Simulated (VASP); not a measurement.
# Cu3Sn: the relaxed cell at several levels, part 2 of 4

How close do the usual functionals, with and without dispersion, come to the cell of Cu3Sn? The start is a cell from a database of measured crystal structures.

VASP 6.6.1, plane waves and PAW; the level of theory is named at each step.

Still holding for the runs below: The k-mesh is coarse for a metal.

So far. Step 2 (Relaxation with LDA): It ends with a largest force of 0.005 eV/Å and a pressure of 0.02 GPa. The volume lies -4.7 % from that of the database's start, which holds the thermal and zero-point expansion of its experiment. LDA is known to overbind. The conventional cell has a = 4.215, b = 5.398 and c = 4.709 Å.

## (3) Relaxation with PBEsol

This step: PBEsol; plane waves and PAW (Cu, Sn_d) (VASP 6.6.1).

PBEsol restores the gradient expansion of exchange and is tuned for the cells of solids.

INCAR reads:

```
SYSTEM = Cu3Sn
PREC = Accurate
ENCUT = 520
EDIFF = 1E-06
NELM = 100
ISMEAR = -1
SIGMA = 0.05
LREAL = .FALSE.
ALGO = Normal
GGA = PS
NBANDS = 58
LASPH = .TRUE.
LORBIT = 11
LWAVE = .FALSE.
LCHARG = .FALSE.
KPAR = 8
IBRION = 2
NSW = 60
ISIF = 3
EDIFFG = -0.01
```

POSCAR reads:

```
Cu3Sn
1.0
    4.3200000000      0.0000000000      0.0000000000
    0.0000000000      5.4900000000      0.0000000000
    0.0000000000      0.0000000000      4.7400000000
Cu Sn
6 2
Direct
    0.5000000000      0.0000000000      0.3330000000
    0.0000000000      0.5000000000      0.6670000000
    0.0000000000      0.2500000000      0.1670000000
    0.0000000000      0.7500000000      0.1670000000
    0.5000000000      0.7500000000      0.8330000000
    0.5000000000      0.2500000000      0.8330000000
    0.0000000000      0.0000000000      0.6670000000
    0.5000000000      0.5000000000      0.3330000000
```

KPOINTS reads:

```
Automatic mesh
0
Gamma
6 5 6
0 0 0
```

PAW data sets: Cu and Sn_d (PBE family, release 64).

The run is started by

```bash
$ mpirun -np 8 vasp_std
```

The program printed:

```text
[banner, memory and clock lines left out]
running    8 mpi-ranks, on    1 nodes
 distrk:  each k-point on    1 cores,    8 groups
 distr:  one band on    1 cores,    1 groups

 POSCAR found type information on POSCAR CuSn
 POSCAR found :  2 types and       8 ions
 [... a notice as in an earlier step ...]

 [... a notice as in an earlier step ...]

 LDA part: xc-table for (Slater+PW92), standard interpolation
 POSCAR, INCAR and KPOINTS ok, starting setup
 FFT: planning ... GRIDC
 FFT: planning ... GRID_SOFT
 FFT: planning ... GRID
 WAVECAR not read
 entering main loop
       N       E                     dE             d eps       ncg     rms          rms(c)
DAV:   1     0.983320395614E+03    0.98332E+03   -0.40266E+04  5616   0.289E+03
DAV:   2     0.139766261644E+03   -0.84355E+03   -0.81456E+03  5568   0.638E+02
DAV:   3    -0.319031301876E+02   -0.17167E+03   -0.16346E+03  5576   0.277E+02
DAV:   4    -0.411160521788E+02   -0.92129E+01   -0.90527E+01  6506   0.831E+01
DAV:   5    -0.414533207637E+02   -0.33727E+00   -0.33678E+00  8206   0.150E+01    0.219E+01
DAV:   6    -0.391839422855E+02    0.22694E+01   -0.88972E+01  7012   0.134E+02    0.140E+01
DAV:   7    -0.344636204882E+02    0.47203E+01   -0.19935E+01  6242   0.673E+01    0.253E+00
DAV:   8    -0.345250482430E+02   -0.61428E-01   -0.19263E+00  8016   0.158E+01    0.242E+00
DAV:   9    -0.344536765448E+02    0.71372E-01   -0.29774E-01  7236   0.144E+01    0.123E+00
DAV:  10    -0.344315971979E+02    0.22079E-01   -0.10188E-01  6868   0.771E+00    0.405E-01
DAV:  11    -0.344333425177E+02   -0.17453E-02   -0.30714E-02  6736   0.150E+00    0.171E-01
DAV:  12    -0.344340271567E+02   -0.68464E-03   -0.40931E-03  5926   0.889E-01    0.251E-01
DAV:  13    -0.344327998654E+02    0.12273E-02   -0.39873E-03  6248   0.993E-01    0.186E-02
DAV:  14    -0.344328392764E+02   -0.39411E-04   -0.47969E-04  8354   0.184E-01    0.235E-02
DAV:  15    -0.344328332813E+02    0.59951E-05   -0.25553E-05  6090   0.656E-02    0.144E-02
DAV:  16    -0.344328313553E+02    0.19260E-05   -0.20974E-06  4036   0.158E-02    0.859E-03
DAV:  17    -0.344328295727E+02    0.17826E-05   -0.52561E-06  5098   0.292E-02    0.121E-03
DAV:  18    -0.344328296812E+02   -0.10843E-06   -0.11174E-06  3608   0.109E-02
   1 F= -.34432830E+02 E0= -.34425497E+02  d E =-.344328E+02
 curvature:   0.00 expect dE= 0.000E+00 dE for cont linesearch  0.000E+00
 trial: gam= 0.00000 g(F)=  0.486E-01 g(S)=  0.353E-01 ort = 0.000E+00 (trialstep = 0.100E+01)
 search vector abs. value=  0.838E-01
 bond charge predicted
       N       E                     dE             d eps       ncg     rms          rms(c)
DAV:   1    -0.355271528983E+02   -0.10943E+01   -0.28658E+01  8252   0.549E+01    0.866E+00
DAV:   2    -0.349688531947E+02    0.55830E+00   -0.10111E+01  6182   0.468E+01    0.404E+00
DAV:   3    -0.345123196742E+02    0.45653E+00   -0.22713E+00  6520   0.240E+01    0.139E+00
DAV:   4    -0.344934689742E+02    0.18851E-01   -0.18254E-01  8088   0.903E+00    0.962E-01
DAV:   5    -0.344832154141E+02    0.10254E-01   -0.31974E-02  7096   0.679E+00    0.535E-01
DAV:   6    -0.344806975715E+02    0.25178E-02   -0.16460E-02  7782   0.170E+00    0.193E-01
DAV:   7    -0.344802514047E+02    0.44617E-03   -0.29055E-03  8068   0.113E+00    0.497E-02
DAV:   8    -0.344802780189E+02   -0.26614E-04   -0.66864E-04  6398   0.496E-01    0.292E-02
DAV:   9    -0.344802753747E+02    0.26442E-05   -0.89805E-05  6392   0.234E-01    0.117E-02
DAV:  10    -0.344802754355E+02   -0.60783E-07   -0.27306E-05  7532   0.454E-02    0.381E-03
DAV:  11    -0.344802753530E+02    0.82455E-07   -0.25164E-06  3954   0.353E-02
   2 F= -.34480275E+02 E0= -.34472857E+02  d E =-.474457E-01
[... from here on, the cycles between the ionic steps are left out ...]
   3 F= -.34480827E+02 E0= -.34473393E+02  d E =-.479973E-01
   4 F= -.34507874E+02 E0= -.34500152E+02  d E =-.270474E-01
   5 F= -.34509687E+02 E0= -.34501845E+02  d E =-.288604E-01
   6 F= -.34521453E+02 E0= -.34513772E+02  d E =-.117654E-01
   7 F= -.34524201E+02 E0= -.34516936E+02  d E =-.145137E-01
   8 F= -.34525932E+02 E0= -.34518527E+02  d E =-.162445E-01
   9 F= -.34532652E+02 E0= -.34525546E+02  d E =-.672045E-02
  10 F= -.34536826E+02 E0= -.34530129E+02  d E =-.108940E-01
  11 F= -.34539105E+02 E0= -.34532554E+02  d E =-.227925E-02
  12 F= -.34542049E+02 E0= -.34535838E+02  d E =-.522287E-02
  13 F= -.34542315E+02 E0= -.34536078E+02  d E =-.265877E-03
  14 F= -.34542461E+02 E0= -.34536237E+02  d E =-.412115E-03
  15 F= -.34542459E+02 E0= -.34536233E+02  d E =-.410361E-03
  16 F= -.34542461E+02 E0= -.34536235E+02  d E =-.412191E-03
  17 F= -.34542461E+02 E0= -.34536236E+02  d E =-.412174E-03
  18 F= -.34542647E+02 E0= -.34536415E+02  d E =-.185956E-03
 trial-energy change:   -0.000186  1 .order   -0.000187   -0.000229   -0.000144
 step:   2.2985(harm=  2.2985)  dis= 0.00320  next Energy=   -34.542771 (dE=-0.310E-03)
 bond charge predicted
       N       E                     dE             d eps       ncg     rms          rms(c)
DAV:   1    -0.345433299582E+02   -0.68361E-03   -0.14505E-01  6304   0.179E+00    0.216E-01
DAV:   2    -0.345431646781E+02    0.16528E-03   -0.64990E-03  8476   0.856E-01    0.127E-01
DAV:   3    -0.345428769713E+02    0.28771E-03   -0.70644E-04  8338   0.658E-01    0.707E-02
DAV:   4    -0.345427940034E+02    0.82968E-04   -0.34056E-04  7440   0.642E-01    0.254E-02
DAV:   5    -0.345427911445E+02    0.28589E-05   -0.11881E-04  7644   0.309E-01    0.101E-02
DAV:   6    -0.345427926039E+02   -0.14594E-05   -0.27317E-05  6182   0.959E-02    0.555E-03
DAV:   7    -0.345427929123E+02   -0.30838E-06   -0.49556E-06  4906   0.368E-02
  19 F= -.34542793E+02 E0= -.34536538E+02  d E =-.332034E-03
 curvature:  -1.44 expect dE=-0.512E-04 dE for cont linesearch -0.435E-05
 trial: gam= 0.14754 g(F)=  0.231E-04 g(S)=  0.123E-04 ort = 0.319E-04 (trialstep = 0.114E+01)
 search vector abs. value=  0.522E-04
 reached required accuracy - stopping structural energy minimisation
```

It took 3.9 min on 8 MPI ranks of Intel Xeon 6975P-C (Granite Rapids), shared host; peak memory 3.3 GiB.

OUTCAR, selected parts (step 3):

```text
 Found     48 irreducible k-points:

   NELECT =      94.0000    total number of electrons

 E-fermi :   9.3600

 k-point     1 :       0.0000    0.0000    0.0000
  band No.  band energies     occupation
    ...
     42       6.9948      2.00000
     43       7.0917      2.00000
     44       7.3244      2.00000
     45       7.6011      2.00000
     46       8.2117      2.00000
     47      10.1863      0.00000
     48      10.9577      0.00000
     49      11.4357      0.00000
     50      11.7716      0.00000
     51      12.3716      0.00000
    ...

 k-point     2 :       0.1667    0.0000    0.0000
  band No.  band energies     occupation
    ...
     42       7.0106      2.00000
     43       7.0515      2.00000
     44       7.2229      2.00000
     45       7.6641      2.00000
     46       8.1793      2.00000
     47      10.3072      0.00000
     48      10.4996      0.00000
     49      11.2609      0.00000
     50      11.6028      0.00000
     51      12.4439      0.00000
    ...

  Total        0.0262425     -0.0178557      0.0322274      0.0000000      0.0000000      0.0000000
  in kB        0.3796431     -0.2583126      0.4662239      0.0000000      0.0000000      0.0000000
  external PRESSURE =       0.1958515 kB  Pullay stress =       0.0000000 kB

  energy-cutoff  :      520.00
  volume of cell :      110.75
      direct lattice vectors                 reciprocal lattice vectors
     4.270219534  0.000000000  0.000000000     0.234179998  0.000000000  0.000000000
     0.000000000  5.458960570  0.000000000     0.000000000  0.183185056  0.000000000
     0.000000000  0.000000000  4.750954018     0.000000000  0.000000000  0.210484041

 POSITION                                       TOTAL-FORCE (eV/Angst)
 -----------------------------------------------------------------------------------
      2.13511      0.00000      1.43321         0.000000      0.000000     -0.007689
      0.00000      2.72948      3.31774         0.000000      0.000000      0.007689
      0.00000      1.35564      0.74418        -0.000000     -0.007651     -0.005593
      0.00000      4.10332      0.74418        -0.000000      0.007651     -0.005593
      2.13511      4.08512      4.00677         0.000000     -0.007651      0.005593
      2.13511      1.37384      4.00677         0.000000      0.007651      0.005593
      0.00000      0.00000      3.13017         0.000000      0.000000      0.000618
      2.13511      2.72948      1.62078         0.000000      0.000000     -0.000618
 -----------------------------------------------------------------------------------
    total drift:                                0.000000      0.000000     -0.000000

  FREE ENERGIE OF THE ION-ELECTRON SYSTEM (eV)
  ---------------------------------------------------
  free  energy   TOTEN  =       -34.5427929123 eV

  energy  without entropy=      -34.5302828326  energy(sigma->0) =      -34.53653787

 total charge
# of ion       s       p       d       tot
------------------------------------------
    1        0.420   0.383   9.193   9.996
    2        0.420   0.383   9.193   9.996
    3        0.419   0.391   9.191  10.001
    4        0.419   0.391   9.191  10.001
    5        0.419   0.391   9.191  10.001
    6        0.419   0.391   9.191  10.001
    7        1.102   1.272  10.061  12.434
    8        1.102   1.272  10.061  12.434
--------------------------------------------------
tot          4.721   4.874  75.271  84.865

[... 9 parts as in an earlier step ...]

[... 5 further parts left out ...]
```

CONTCAR:

```
Cu3Sn
   1.00000000000000
     4.2702195341863796    0.0000000000000000    0.0000000000000000
     0.0000000000000000    5.4589605699984940    0.0000000000000000
     0.0000000000000000    0.0000000000000000    4.7509540182483452
  Cu              Sn
     6     2
Direct
     0.5000000000000000    0.0000000000000000    0.3016681157039665
     0.0000000000000000    0.5000000000000000    0.6983318842960335
     0.0000000000000000    0.2483328380457704    0.1566380744861153
     0.0000000000000000    0.7516671619542296    0.1566380744861153
     0.5000000000000000    0.7483328380457704    0.8433619255138846
     0.5000000000000000    0.2516671619542297    0.8433619255138846
     0.0000000000000000    0.0000000000000000    0.6588514621112597
     0.5000000000000000    0.5000000000000000    0.3411485378887401
```

The PAW data sets were made with PBE, which is usual practice but a small mismatch for other functionals.

Relaxation path:

```csv
step,energy less that of the first step (eV),largest force (eV/Å),pressure (GPa),volume (Å³)
1,0.0000,0.4950,-1.95,112.42
2,-0.0474,0.3858,1.12,109.65
3,-0.0480,0.3651,1.79,109.21
4,-0.0750,0.2355,0.56,110.10
5,-0.0769,0.3058,0.33,110.38
6,-0.0886,0.1835,-0.47,111.02
7,-0.0914,0.1381,-1.84,112.19
8,-0.0931,0.1344,-1.36,111.75
9,-0.0998,0.1268,-0.77,111.27
10,-0.1040,0.1103,0.14,110.50
11,-0.1063,0.0843,0.15,110.48
12,-0.1092,0.0221,0.42,110.41
13,-0.1095,0.0225,-0.43,110.94
14,-0.1096,0.0237,0.01,110.73
15,-0.1096,0.0217,-0.12,110.76
16,-0.1096,0.0251,-0.10,110.74
17,-0.1096,0.0243,-0.07,110.74
18,-0.1098,0.0142,-0.09,110.74
19,-0.1100,0.0095,0.02,110.75
```

```csv
"conventional cell, symmetrised",before,after,change
a (Å),4.320,4.270,-1.2 %
b (Å),5.490,5.459,-0.6 %
c (Å),4.740,4.751,+0.2 %
volume (Å³/atom),14.05,13.84,-1.5 %
```

The atoms that moved most (Å, as changes of fractional coordinates times the final cell):

```
atom     dx      dy      dz  length
 Cu1  0.000   0.000  -0.149   0.149
 Cu2  0.000   0.000   0.149   0.149
 Cu6  0.000   0.009   0.049   0.050
 Cu5  0.000  -0.009   0.049   0.050
 Cu4  0.000   0.009  -0.049   0.050
 Cu3  0.000  -0.009  -0.049   0.050
 Sn7  0.000   0.000  -0.039   0.039
 Sn8  0.000   0.000   0.039   0.039
```

Final coordinates:

```xyz
8
Lattice="4.2702 0.0000 0.0000 0.0000 5.4590 0.0000 0.0000 0.0000 4.7510" Properties=species:S:1:pos:R:3 pbc="T T T"
Cu    2.1351    0.0000    1.4332
Cu    0.0000    2.7295    3.3177
Cu    0.0000    1.3556    0.7442
Cu    0.0000    4.1033    0.7442
Cu    2.1351    4.0851    4.0068
Cu    2.1351    1.3738    4.0068
Sn    0.0000    0.0000    3.1302
Sn    2.1351    2.7295    1.6208
```

Numbers from this step:

```yaml
free_energy_toten: -34.54 eV
energy_at_zero_smearing: -34.54 eV
fermi_energy: 9.36 eV
pressure: 0.01959 GPa
scf_cycles_over_all_ionic_steps: 161
```

It ends at 13.84 Å³/atom, -1.5 % from the start, with 0.02 GPa left. The conventional cell has a = 4.270, b = 5.459 and c = 4.751 Å.

## (4) Relaxation with r2SCAN

This step: r2SCAN; plane waves and PAW (Cu, Sn_d) (VASP 6.6.1).

r2SCAN adds the kinetic-energy density, costs more than a GGA and is run with LASPH.

INCAR: that of step 3 with these lines changed.

```diff
@@ -9,5 +9,5 @@
 ALGO = Normal
-GGA = PS
+METAGGA = R2SCAN
+LASPH = .TRUE.
 NBANDS = 58
-LASPH = .TRUE.
 LORBIT = 11
```

POSCAR is that of step 3.

KPOINTS is that of step 3.

The run is started by

```bash
$ mpirun -np 8 vasp_std
```

The program printed:

```text
[banner, memory and clock lines left out]
running    8 mpi-ranks, on    1 nodes
[...]
[... a notice as in an earlier step ...]

 [... a notice as in an earlier step ...]

 LDA part: xc-table for (None), standard interpolation
 POSCAR, INCAR and KPOINTS ok, starting setup
[...]
entering main loop
       N       E                     dE             d eps       ncg     rms          rms(c)
DAV:   1     0.916624220216E+03    0.91662E+03   -0.41604E+04  5616   0.298E+03
DAV:   2     0.543165601724E+02   -0.86231E+03   -0.83292E+03  5568   0.655E+02
DAV:   3    -0.123900430317E+03   -0.17822E+03   -0.17007E+03  5586   0.285E+02
DAV:   4    -0.133520043709E+03   -0.96196E+01   -0.94690E+01  6472   0.858E+01
[...]
DAV:  16    -0.114170547367E+03    0.77330E-05   -0.17295E-05  7612   0.909E-02    0.180E-02
DAV:  17    -0.114170550558E+03   -0.31916E-05   -0.21203E-05  7110   0.590E-02    0.810E-03
DAV:  18    -0.114170551298E+03   -0.73967E-06   -0.16659E-06  3376   0.178E-02
[...]
3 F= -.11422541E+03 E0= -.11421764E+03  d E =-.548602E-01
   4 F= -.11422597E+03 E0= -.11421824E+03  d E =-.554196E-01
   5 F= -.11423783E+03 E0= -.11423009E+03  d E =-.118587E-01
   6 F= -.11423805E+03 E0= -.11423031E+03  d E =-.120774E-01
   7 F= -.11425227E+03 E0= -.11424466E+03  d E =-.142221E-01
   8 F= -.11426098E+03 E0= -.11425371E+03  d E =-.229344E-01
   9 F= -.11426124E+03 E0= -.11425403E+03  d E =-.231925E-01
  10 F= -.11426590E+03 E0= -.11425938E+03  d E =-.465779E-02
  11 F= -.11426594E+03 E0= -.11425947E+03  d E =-.470198E-02
  12 F= -.11426638E+03 E0= -.11426048E+03  d E =-.438762E-03
  13 F= -.11426728E+03 E0= -.11426115E+03  d E =-.133277E-02
  14 F= -.11426727E+03 E0= -.11426116E+03  d E =-.132922E-02
  15 F= -.11426702E+03 E0= -.11426102E+03  d E =-.107933E-02
  16 F= -.11426726E+03 E0= -.11426117E+03  d E =-.132037E-02
  17 F= -.11426727E+03 E0= -.11426117E+03  d E =-.132779E-02
  18 F= -.11426750E+03 E0= -.11426142E+03  d E =-.225960E-03
  19 F= -.11426768E+03 E0= -.11426165E+03  d E =-.412993E-03
  20 F= -.11426779E+03 E0= -.11426175E+03  d E =-.107962E-03
 trial-energy change:   -0.000108  1 .order   -0.000062   -0.000166    0.000043
 step:   1.9088(harm=  1.6727)  dis= 0.00134  next Energy=  -114.267794 (dE=-0.110E-03)
 reached required accuracy - stopping structural energy minimisation
```

It took 12 min on 8 MPI ranks; peak memory 3.3 GiB.

From OUTCAR (step 4):

```text
  Total       -0.0420102     -0.0411137     -0.0243707      0.0000000      0.0000000      0.0000000
  in kB       -0.5984445     -0.5856744     -0.3471666      0.0000000      0.0000000      0.0000000
  external PRESSURE =      -0.5104285 kB  Pullay stress =       0.0000000 kB

 POSITION                                       TOTAL-FORCE (eV/Angst)
 -----------------------------------------------------------------------------------
      2.14511      5.49394      1.44038         0.000000      0.000000      0.001070
      4.29021      2.74697      3.33137         0.000000      0.000000     -0.001070
      0.00000      1.35992      0.74512         0.000000      0.002530     -0.002072
      0.00000      4.13402      0.74512         0.000000     -0.002530     -0.002072
      2.14511      4.10689      4.02663        -0.000000      0.002530      0.002072
      2.14511      1.38705      4.02663         0.000000     -0.002530      0.002072
      4.29021      5.49394      3.14919         0.000000      0.000000     -0.001600
      2.14511      2.74697      1.62257         0.000000      0.000000      0.001600
 -----------------------------------------------------------------------------------
    total drift:                                0.000000      0.000000      0.000000

  FREE ENERGIE OF THE ION-ELECTRON SYSTEM (eV)
  ---------------------------------------------------
  free  energy   TOTEN  =      -114.2677915297 eV

  energy  without entropy=     -114.2557093377  energy(sigma->0) =     -114.26175043

[... 2 parts as in an earlier step ...]

[... 2 further parts left out ...]
[key lines of the parts left out:]
E-fermi :   9.1911
```

Relaxation path:

```csv
step,energy less that of the first step (eV),largest force (eV/Å),pressure (GPa),volume (Å³)
1,0.0000,0.5032,0.33,112.42
2,-0.0409,0.3557,-0.60,112.89
3,-0.0549,0.2631,-1.24,113.48
4,-0.0554,0.2113,-1.19,113.39
5,-0.0673,0.2807,0.96,111.54
6,-0.0675,0.2742,0.69,111.75
7,-0.0817,0.1550,0.49,111.89
8,-0.0904,0.0650,0.29,112.10
9,-0.0907,0.0572,0.27,112.14
10,-0.0953,0.0300,-0.50,112.79
11,-0.0954,0.0303,-0.52,112.84
12,-0.0958,0.0351,0.58,112.01
13,-0.0967,0.0243,0.01,112.38
14,-0.0967,0.0242,0.00,112.36
15,-0.0965,0.0242,0.20,112.19
16,-0.0967,0.0241,0.10,112.34
17,-0.0967,0.0249,0.02,112.35
18,-0.0969,0.0189,0.05,112.35
19,-0.0971,0.0086,0.05,112.33
20,-0.0972,0.0033,-0.05,112.47
```

```
conventional cell, symmetrised  before  after  change
                         a (Å)   4.320  4.290  -0.7 %
                         b (Å)   5.490  5.494  +0.1 %
                         c (Å)   4.740  4.772  +0.7 %
              volume (Å³/atom)   14.05  14.06  +0.0 %
```

The atoms that moved most (Å, as changes of fractional coordinates times the final cell):

```csv
atom,dx,dy,dz,length
Cu1,0.000,0.000,-0.149,0.149
Cu2,0.000,0.000,0.149,0.149
Cu5,0.000,-0.014,0.052,0.054
Cu6,0.000,0.014,0.052,0.054
Cu4,0.000,0.014,-0.052,0.054
Cu3,0.000,-0.014,-0.052,0.054
Sn7,0.000,0.000,-0.034,0.034
Sn8,0.000,0.000,0.034,0.034
```

The relaxed structure:

```xyz
8
Lattice="4.2902 0.0000 0.0000 0.0000 5.4939 0.0000 0.0000 0.0000 4.7718" Properties=species:S:1:pos:R:3 pbc="T T T"
Cu    2.1451    0.0000    1.4404
Cu    0.0000    2.7470    3.3314
Cu    0.0000    1.3599    0.7451
Cu    0.0000    4.1340    0.7451
Cu    2.1451    4.1069    4.0266
Cu    2.1451    1.3871    4.0266
Sn    0.0000    0.0000    3.1492
Sn    2.1451    2.7470    1.6226
```

It ends at 14.06 Å³/atom, under 0.05 % from the start, with -0.05 GPa left. The conventional cell has a = 4.290, b = 5.494 and c = 4.772 Å.

(Continued in part 3 of 4.)

[Lines on the potential files, build, host, timing and source positions are cut from VASP's logs without a mark.]

[Logs are printed without paths, hosts, clocks, repeated set-up lines and the standing remarks that a program may print on its own settings, such as how far it seeks lower states.]

[Hosts, paths, dates, database ids (printed as entryN), source tags and the programs' standing remarks are cut or masked in the printed files.]

[A measured line is paired with the nearest computed mode of its activity, which favours agreement.]

[In band tables of VASP the shares of atoms and orbitals are scaled to a sum of 1 inside the atoms' spheres.]
